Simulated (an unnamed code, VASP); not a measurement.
## GaN in two plane-wave programs

One calculation is typed for both programs; each brings its own data sets. How far apart do they land? The cell is taken from a series of runs on this material, whose earlier steps may have relaxed, scaled, displaced or heated it; both programs get it as it stands.

Calculated with the unnamed code; plane waves, with VASP 6.6.1 beside it; PBE.

### 1. Set-up

Symmetry: Imm2, No. 44, orthorhombic system. The conventional cell has a = 3.088 Å, b = 3.208 Å, c = 4.647 Å, α = 90.00°, β = 90.00°, γ = 90.00°. Nearest to N lie 4 Ga at 1.95 to 1.97 Å. Ga has 4 N at 1.95 to 1.97 Å nearest. Farther neighbours and most contacts between anions are not listed.

### 2. VASP: zone-centre phonons, PBE

Second derivatives magnify differences that forces hide, and they need a tight electronic threshold.

Lines of VASP's logs that name or quote its potential files are left out.

INCAR reads:

```
SYSTEM = GaN
PREC = Accurate
ENCUT = 600
EDIFF = 1E-08
NELM = 120
ISMEAR = 0
SIGMA = 0.01
LREAL = .FALSE.
ALGO = Normal
GGA = PE
NBANDS = 15
LORBIT = 11
LWAVE = .FALSE.
LCHARG = .FALSE.
ISIF = 2
IBRION = 8
LASPH = .TRUE.
GGA_COMPAT = .FALSE.
EFERMI = MIDGAP
KPAR = 2
```

POSCAR reads:

```
GaN
1.0
   -0.0424143116      2.2258518642      2.3232754798
    2.2258518642     -0.0424143116      2.3232754798
    2.1834375526      2.1834375526      0.0000000000
N Ga
1 1
Direct
    0.2527703376      0.2527703376      0.2472296624
    0.9972296624      0.9972296624      0.0027703376
```

KPOINTS reads:

```
Automatic mesh
0
Gamma
16 16 16
0 0 0
```

The projector-augmented-wave data sets are N and Ga_d (PBE family, release 64).

On the command line:

```sh
mpirun -np 2 vasp_std
```

Numbers of over 12 decimals in the logs are rounded to 6 here.

What it wrote:

```text
[banner, memory and clock lines left out]
running    2 mpi-ranks, on    1 nodes
 distrk:  each k-point on    1 cores,    2 groups
 distr:  one band on    1 cores,    1 groups

 POSCAR found type information on POSCAR N Ga
 POSCAR found :  2 types and       2 ions
 LDA part: xc-table for (Slater+PW92), standard interpolation
 POSCAR, INCAR and KPOINTS ok, starting setup
 FFT: planning ... GRIDC
 FFT: planning ... GRID_SOFT
 FFT: planning ... GRID
 WAVECAR not read
 entering main loop
       N       E                     dE             d eps       ncg     rms          rms(c)
DAV:   1     0.898560273150E+02    0.89856E+02   -0.10248E+04 20780   0.233E+03
DAV:   2    -0.724296466429E+01   -0.97099E+02   -0.90172E+02 21199   0.363E+02
DAV:   3    -0.140236889018E+02   -0.67807E+01   -0.67452E+01 21101   0.822E+01
DAV:   4    -0.141136776525E+02   -0.89989E-01   -0.89963E-01 23558   0.102E+01
DAV:   5    -0.141149003741E+02   -0.12227E-02   -0.12227E-02 22156   0.108E+00    0.769E+00
DAV:   6    -0.121196948088E+02    0.19952E+01   -0.52047E+00 28094   0.427E+01    0.267E+00
DAV:   7    -0.121281893527E+02   -0.84945E-02   -0.33309E-01 20415   0.711E+00    0.174E+00
DAV:   8    -0.121246854649E+02    0.35039E-02   -0.61877E-02 21122   0.367E+00    0.759E-01
DAV:   9    -0.121205295706E+02    0.41559E-02   -0.15965E-02 28058   0.306E+00    0.196E-01
DAV:  10    -0.121208541330E+02   -0.32456E-03   -0.15622E-03 21592   0.597E-01    0.833E-02
DAV:  11    -0.121207807793E+02    0.73354E-04   -0.27245E-04 27532   0.273E-01    0.116E-02
DAV:  12    -0.121207868670E+02   -0.60877E-05   -0.27739E-05 22011   0.678E-02    0.890E-03
DAV:  13    -0.121207867370E+02    0.13004E-06   -0.14657E-06 23397   0.138E-02    0.259E-03
DAV:  14    -0.121207866694E+02    0.67613E-07   -0.73451E-08 23904   0.305E-03    0.455E-04
DAV:  15    -0.121207866621E+02    0.73001E-08   -0.54856E-09 17379   0.733E-04
   1 F= -.12120787E+02 E0= -.12120787E+02  d E =0.000000E+00
 Linear response reoptimize wavefunctions to high precision
DAV:   1    -0.121207866706E+02   -0.85092E-08   -0.60642E-10 14915   0.311E-04
DAV:   2    -0.121207866706E+02   -0.17280E-10   -0.14788E-10 11156   0.135E-04
 Linear response DOF=           4
 Linear response progress:
  Degree of freedom:   1/  4
       N       E                     dE             d eps       ncg     rms          rms(c)
RMM:   1    -0.236921391390E+00   -0.23692E+00    0.12572E-01148563   0.390E+00
RMM:   2    -0.230603366877E+00    0.63180E-02   -0.90377E-03108713   0.105E+00    0.137E-01
RMM:   3    -0.231830095926E+00   -0.12267E-02   -0.13692E-03121411   0.325E-01    0.687E-02
RMM:   4    -0.233226076965E+00   -0.13960E-02   -0.32170E-04116872   0.132E-01    0.193E-02
RMM:   5    -0.233398134791E+00   -0.17206E-03   -0.16512E-05123675   0.401E-02    0.413E-03
RMM:   6    -0.233307988683E+00    0.90146E-04   -0.12732E-06117166   0.105E-02    0.164E-03
RMM:   7    -0.233282911301E+00    0.25077E-04   -0.10362E-07124096   0.305E-03    0.856E-05
RMM:   8    -0.233284324732E+00   -0.14134E-05   -0.73406E-09121734   0.697E-04    0.407E-05
RMM:   9    -0.233283993782E+00    0.33095E-06   -0.92387E-11123689   0.213E-04    0.560E-06
RMM:  10    -0.233283946216E+00    0.47566E-07   -0.70185E-10124632   0.662E-05    0.328E-06
RMM:  11    -0.233283976062E+00   -0.29847E-07   -0.75773E-10125757   0.252E-05    0.747E-07
RMM:  12    -0.233283979751E+00   -0.36888E-08   -0.59231E-10114568   0.117E-05    0.251E-07
 first order change of Fermi-energy   0.17364E-03
 force on displaced ion       1 direction 1 : -11.739  -0.369   0.000
 Linear response progress:
  Degree of freedom:   2/  4
       N       E                     dE             d eps       ncg     rms          rms(c)
RMM:   1    -0.236830163588E+00   -0.23683E+00    0.13275E-01 43822   0.398E+00
RMM:   2    -0.230314423949E+00    0.65157E-02   -0.93848E-03 32869   0.104E+00    0.139E-01
RMM:   3    -0.231519479862E+00   -0.12051E-02   -0.13945E-03 36437   0.326E-01    0.694E-02
RMM:   4    -0.232911575450E+00   -0.13921E-02   -0.35414E-04 35290   0.138E-01    0.190E-02
RMM:   5    -0.233051540943E+00   -0.13997E-03   -0.16591E-05 37551   0.403E-02    0.340E-03
RMM:   6    -0.232974379465E+00    0.77161E-04   -0.12212E-06 35712   0.103E-02    0.150E-03
RMM:   7    -0.232954380594E+00    0.19999E-04   -0.98383E-08 37609   0.295E-03    0.189E-04
RMM:   8    -0.232953334874E+00    0.10457E-05   -0.70889E-09 37008   0.742E-04    0.430E-05
RMM:   9    -0.232953493736E+00   -0.15886E-06   -0.64554E-10 37714   0.225E-04    0.257E-05
RMM:  10    -0.232953201909E+00    0.29183E-06   -0.44763E-10 34926   0.828E-05    0.374E-06
RMM:  11    -0.232953211668E+00   -0.97588E-08   -0.28544E-10 37764   0.304E-05    0.182E-06
 first order change of Fermi-energy   0.88852E+00
 force on displaced ion       1 direction 3 :   0.000   0.000 -12.388
 Linear response progress:
  Degree of freedom:   3/  4
       N       E                     dE             d eps       ncg     rms          rms(c)
RMM:   1    -0.160508800889E+00   -0.16051E+00    0.24112E-01 78568   0.888E+00
RMM:   2    -0.158990378745E+00    0.15184E-02   -0.33365E-02121806   0.170E+00    0.527E-02
RMM:   3    -0.159167117930E+00   -0.17674E-03   -0.22399E-03122744   0.400E-01    0.326E-02
RMM:   4    -0.158769176891E+00    0.39794E-03   -0.16759E-04129166   0.121E-01    0.345E-03
RMM:   5    -0.158776444429E+00   -0.72675E-05   -0.16405E-05133468   0.361E-02    0.214E-03
RMM:   6    -0.158778791493E+00   -0.23471E-05   -0.23439E-06131077   0.122E-02    0.399E-04
RMM:   7    -0.158779196433E+00   -0.40494E-06   -0.89291E-07136087   0.424E-03    0.322E-04
RMM:   8    -0.158780555941E+00   -0.13595E-05   -0.19489E-07129798   0.162E-03    0.298E-05
RMM:   9    -0.158780654257E+00   -0.98316E-07   -0.37914E-08136508   0.593E-04    0.133E-05
RMM:  10    -0.158780734223E+00   -0.79966E-07   -0.36028E-08133647   0.234E-04    0.381E-06
RMM:  11    -0.158780737579E+00   -0.33565E-08   -0.28318E-08134605   0.963E-05    0.268E-06
 first order change of Fermi-energy  -0.14344E-04
 force on displaced ion       2 direction 1 : -11.742  -0.378  -0.000
 Linear response progress:
  Degree of freedom:   4/  4
       N       E                     dE             d eps       ncg     rms          rms(c)
RMM:   1    -0.161411565797E+00   -0.16141E+00    0.20395E-01 23763   0.871E+00
RMM:   2    -0.159437295973E+00    0.19743E-02   -0.32401E-02 36397   0.167E+00    0.542E-02
RMM:   3    -0.159608631713E+00   -0.17134E-03   -0.24828E-03 37038   0.407E-01    0.335E-02
RMM:   4    -0.159269130039E+00    0.33950E-03   -0.18855E-04 38539   0.119E-01    0.610E-03
RMM:   5    -0.159226592841E+00    0.42537E-04   -0.15377E-05 39789   0.369E-02    0.227E-03
RMM:   6    -0.159230299105E+00   -0.37063E-05   -0.17038E-06 39566   0.119E-02    0.594E-04
RMM:   7    -0.159231080773E+00   -0.78167E-06   -0.47992E-07 40407   0.422E-03    0.292E-04
RMM:   8    -0.159233235820E+00   -0.21550E-05   -0.73330E-08 39107   0.157E-03    0.323E-05
RMM:   9    -0.159233156261E+00    0.79559E-07   -0.54667E-08 40412   0.610E-04    0.182E-05
RMM:  10    -0.159233196790E+00   -0.40529E-07   -0.15474E-08 39948   0.230E-04    0.637E-06
RMM:  11    -0.159233174615E+00    0.22175E-07   -0.58869E-09 38343   0.942E-05    0.122E-06
RMM:  12    -0.159233178933E+00   -0.43185E-08   -0.23061E-08 40405   0.428E-05    0.620E-07
 first order change of Fermi-energy  -0.88729E+00
 force on displaced ion       2 direction 3 :   0.000   0.000 -12.388
 Linear response finished
```

From OUTCAR (step 2):

```text
ion  position               nearest neighbor table
   1  0.253  0.253  0.247-   2 1.95   2 1.95   2 1.97   2 1.97
   2  0.997  0.997  0.003-   1 1.95   1 1.95   1 1.97   1 1.97

  LATTYP: Found a body centered orthorhombic cell.
 ALAT       =     3.0878469995
 B/A-ratio  =     1.0388509500
 C/A-ratio  =     1.5047866557

 Subroutine GETGRP returns: Found  4 space group operations
 (whereof  4 operations were pure point group operations)

The static configuration has the point symmetry C_2v.

 Found    621 irreducible k-points:

   k-points           NKPTS =    621   k-points in BZ     NKDIM =    621   number of bands    NBANDS=     15

   dimension x,y,z NGX =    28 NGY =   28 NGZ =   28
   dimension x,y,z NGXF=    56 NGYF=   56 NGZF=   56

   ENCUT  =  600.0 eV  44.10 Ry    6.64 a.u.   6.43  6.43  6.17*2*pi/ulx,y,z

   NELECT =      18.0000    total number of electrons

 k-points in reciprocal lattice and weights: Automatic mesh
   0.00000000  0.00000000  0.00000000       0.000
   0.06250000  0.00000000  0.00000000       0.001
   0.12500000  0.00000000  0.00000000       0.001
   0.18750000  0.00000000  0.00000000       0.001
   0.25000000  0.00000000  0.00000000       0.001
   0.31250000  0.00000000  0.00000000       0.001
   0.37500000  0.00000000  0.00000000       0.001
   0.43750000  0.00000000  0.00000000       0.001
   0.50000000  0.00000000  0.00000000       0.000
[...]
0.25000000  0.25000000  0.50000000       0.000
  -0.25000000  0.25000000  0.50000000       0.000

 average (electrostatic) potential at core
       1 -62.1265       2 -63.5891

  Total        0.8259437      0.8259437     -0.0190530      0.8449519      0.0000000      0.0000000
  in kB       57.5036648     57.5036648     -1.3265062     58.8270518      0.0000000      0.0000000
  external PRESSURE =      37.8936078 kB  Pullay stress =       0.0000000 kB

  energy-cutoff  :      600.00
  volume of cell :       23.01
      direct lattice vectors                 reciprocal lattice vectors
    -0.042414312  2.225851864  2.323275480    -0.220432683  0.220432683  0.215213393
     2.225851864 -0.042414312  2.323275480     0.220432683 -0.220432683  0.215213393
     2.183437553  2.183437553  0.000000000     0.228996703  0.228996703 -0.215213393

 POSITION                                       TOTAL-FORCE (eV/Angst)
 -----------------------------------------------------------------------------------
      1.09172      1.09172      1.17451         0.000000      0.000000     -0.001934
      2.18344      2.18344      4.63368        -0.000000     -0.000000      0.001934
 -----------------------------------------------------------------------------------
    total drift:                               -0.000001     -0.000001     -0.000223

 Eigenvectors and eigenvalues of the dynamical matrix
 ----------------------------------------------------

   1 f  =   16.114019 THz   101.247369 2PiTHz  537.505826 cm-1    66.642199 meV
             X         Y         Z           dx          dy          dz
      1.091719  1.091719  1.174510     0.000000    0.000000    0.912561
      2.183438  2.183438  4.633678    -0.000000   -0.000000   -0.408941

   2 f  =   15.932393 THz   100.106180 2PiTHz  531.447437 cm-1    65.891055 meV
             X         Y         Z           dx          dy          dz
      1.091719  1.091719  1.174510    -0.645227   -0.645227    0.000000
      2.183438  2.183438  4.633678     0.289279    0.289279   -0.000000

   3 f  =   15.437100 THz    96.994161 2PiTHz  514.926235 cm-1    63.842688 meV
             X         Y         Z           dx          dy          dz
      1.091719  1.091719  1.174510    -0.645312    0.645312   -0.000000
      2.183438  2.183438  4.633678     0.289090   -0.289090    0.000000

   4 f/i=    0.000095 THz     0.000598 2PiTHz    0.003176 cm-1     0.000394 meV
             X         Y         Z           dx          dy          dz
      1.091719  1.091719  1.174510     0.000000   -0.000000    0.408941
      2.183438  2.183438  4.633678     0.000000   -0.000000    0.912561

   5 f/i=    0.001700 THz     0.010681 2PiTHz    0.056703 cm-1     0.007030 meV
             X         Y         Z           dx          dy          dz
      1.091719  1.091719  1.174510    -0.289090    0.289090    0.000000
      2.183438  2.183438  4.633678    -0.645312    0.645312    0.000000

   6 f/i=    0.002923 THz     0.018366 2PiTHz    0.097502 cm-1     0.012089 meV
             X         Y         Z           dx          dy          dz
      1.091719  1.091719  1.174510     0.289279    0.289279    0.000000
      2.183438  2.183438  4.633678     0.645227    0.645227    0.000000

 ELASTIC MODULI CONTR FROM IONIC RELAXATION (kBar)
 Direction    XX          YY          ZZ          XY          YZ          ZX
 --------------------------------------------------------------------------------
 XX          -5.7504     -5.7504     -8.1746    -46.0677      0.0000      0.0000
 YY          -5.7504     -5.7504     -8.1746    -46.0677      0.0000      0.0000
 ZZ          -8.1746     -8.1746    -11.6209    -65.4889      0.0000      0.0000
 XY         -46.0677    -46.0677    -65.4889   -369.0594      0.0000      0.0000
 YZ           0.0000      0.0000      0.0000      0.0000   -355.2965    -75.9943
 ZX           0.0000      0.0000      0.0000      0.0000    -75.9943   -350.9014
 --------------------------------------------------------------------------------
```

(Continued in part 2 of 2.)

[Lines on the potential files, build, host, timing and source positions are cut from VASP's logs without a mark.]

[Logs are printed without paths, hosts, clocks, repeated set-up lines and the standing remarks that a program may print on its own settings, such as how far it seeks lower states.]

[Hosts, paths, dates, database ids (printed as entryN), source tags and the programs' standing remarks are cut or masked in the printed files.]

[VASP runs that did not converge can be left out without a line of their own.]
